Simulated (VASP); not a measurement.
# SnSe, energy along a vibration (SMASS = -2): which settings are enough?

SnSe, Fm-3m (no. 225), atoms displaced along the mode, 2 atoms in the cell. PBE, energy along a line of displacements; PAW potentials Sn_d, Se (PBE set). VASP 6.6.1.

Wanted: harmonic frequency within 1 %.

Space group without the displacement: Fm-3m (no. 225); Mode: optical mode at Gamma along x.

POSCAR of the starting run:
```
SnSe
1.0
    0.0000000000      3.0100000000      3.0100000000
    3.0100000000      0.0000000000      3.0100000000
    3.0100000000      3.0100000000      0.0000000000
Sn Se
1 1
Direct
    0.0053087980     -0.0053087980     -0.0053087980
    0.4920197615      0.5079802385      0.5079802385

    0.0079897410   0.0000000000   0.0000000000
   -0.0120102590   0.0000000000   0.0000000000
```

The series start from k mesh: 5 × 5 × 5; Cutoff (eV): 320; Step along the mode (Å): 0.02; Electronic threshold (eV): 1e-7. Each series keeps the choices made before it, and each single choice may use up half of a tolerance.

## k mesh

| k mesh | Harmonic frequency (THz) | Time (s) |
|---|---|---|
| 2 × 2 × 2 | -5.137 | 15 |
| 3 × 3 × 3 | -1.317 | 19 |
| 4 × 4 × 4 | -1.387 | 34 |
| 5 × 5 × 5 | -0.8027 | 52 |
| 6 × 6 × 6 | 0.6187 | 86 |
| 7 × 7 × 7 (reference) | 0.3949 | 125 |

Chosen: 7 × 7 × 7; the next looser run is off by more than half of the tolerance, so convergence isn't shown beyond this value.

## Cutoff (eV)

| Cutoff (eV) | Harmonic frequency (THz) | Time (s) |
|---|---|---|
| 170 | 0.6767 | 42 |
| 210 | 0.6524 | 51 |
| 240 | 0.3707 | 84 |
| 280 | 0.3724 | 82 |
| 320 | 0.3949 | 125 |
| 360 (reference) | 0.4142 | 132 |

Chosen: 360; the next looser run is off by more than half of the tolerance, so convergence isn't shown beyond this value.

## Step along the mode (Å)

| Step along the mode (Å) | Harmonic frequency (THz) | Time (s) |
|---|---|---|
| 0.08 | 0.5981 | 164 |
| 0.04 | 0.4267 | 149 |
| 0.02 | 0.4142 | 132 |
| 0.01 (reference) | 0.3981 | 125 |

Chosen: 0.01; the next looser run is off by more than half of the tolerance, so convergence isn't shown beyond this value.

## Electronic threshold (eV)

| Electronic threshold (eV) | Harmonic frequency (THz) | Time (s) |
|---|---|---|
| 0.001 | -0.4063 | 82 |
| 0.0001 | 0.3693 | 94 |
| 1e-5 | 0.3976 | 100 |
| 1e-6 | 0.3997 | 105 |
| 1e-7 | 0.3981 | 125 |
| 1e-8 (reference) | 0.3983 | 164 |

Chosen: 1e-5, the loosest value from which every tighter one stays within half of the tolerance.

## All choices together

| Input | Harmonic frequency (THz) | Time (s) |
|---|---|---|
| defaults on a coarse mesh (naive) | -1.253 | 2.7 |
| chosen settings | 0.3976 | 100 |
| reference settings throughout | 0.3983 | 164 |

The chosen settings stay within the tolerance of the reference run, but the reference itself isn't shown to be converged in: k mesh, Cutoff (eV), Step along the mode (Å).

## The input

INCAR:
```
SYSTEM = SnSe
  GGA = PE
  PREC = Accurate
  ENCUT = 360
  EDIFF = 1E-5
  ALGO = Normal
  LREAL = .False.
  LASPH = .True.
  ISMEAR = 0
  SIGMA = 0.03
  ISYM = 0
  LWAVE = .False.
  LCHARG = .False.
  IBRION = 0
  SMASS = -2
  POTIM = 1
  NSW = 9
  NELMIN = 4
  IWAVPR = 11
  KPAR = 2
```

KPOINTS:
```
Automatic mesh
0
Gamma
  7 7 7
  0 0 0
```

POSCAR:
```
SnSe
1.0
    0.0000000000      3.0100000000      3.0100000000
    3.0100000000      0.0000000000      3.0100000000
    3.0100000000      3.0100000000      0.0000000000
Sn Se
1 1
Direct
    0.0026543990     -0.0026543990     -0.0026543990
    0.4960098807      0.5039901193      0.5039901193

    0.0039948705   0.0000000000   0.0000000000
   -0.0060051295   0.0000000000   0.0000000000
```

Commands:
```
cat potpaw_PBE.64/Sn_d/POTCAR potpaw_PBE.64/Se/POTCAR > POTCAR
mpirun -np 2 vasp_std > vasp.out
```

The chosen input took VASP 6.6.1 100 s on 2 cores (AMD EPYC 7R13 (Zen 3)), a shared host.

## An input that fails: electronic threshold far too loose

It runs to its end, but against the starting run it is off by 102 % in the harmonic frequency.

Changed tags against the starting input:
```
- EDIFF = 1e-07
- NELMIN = 4
+ EDIFF = 0.1
```
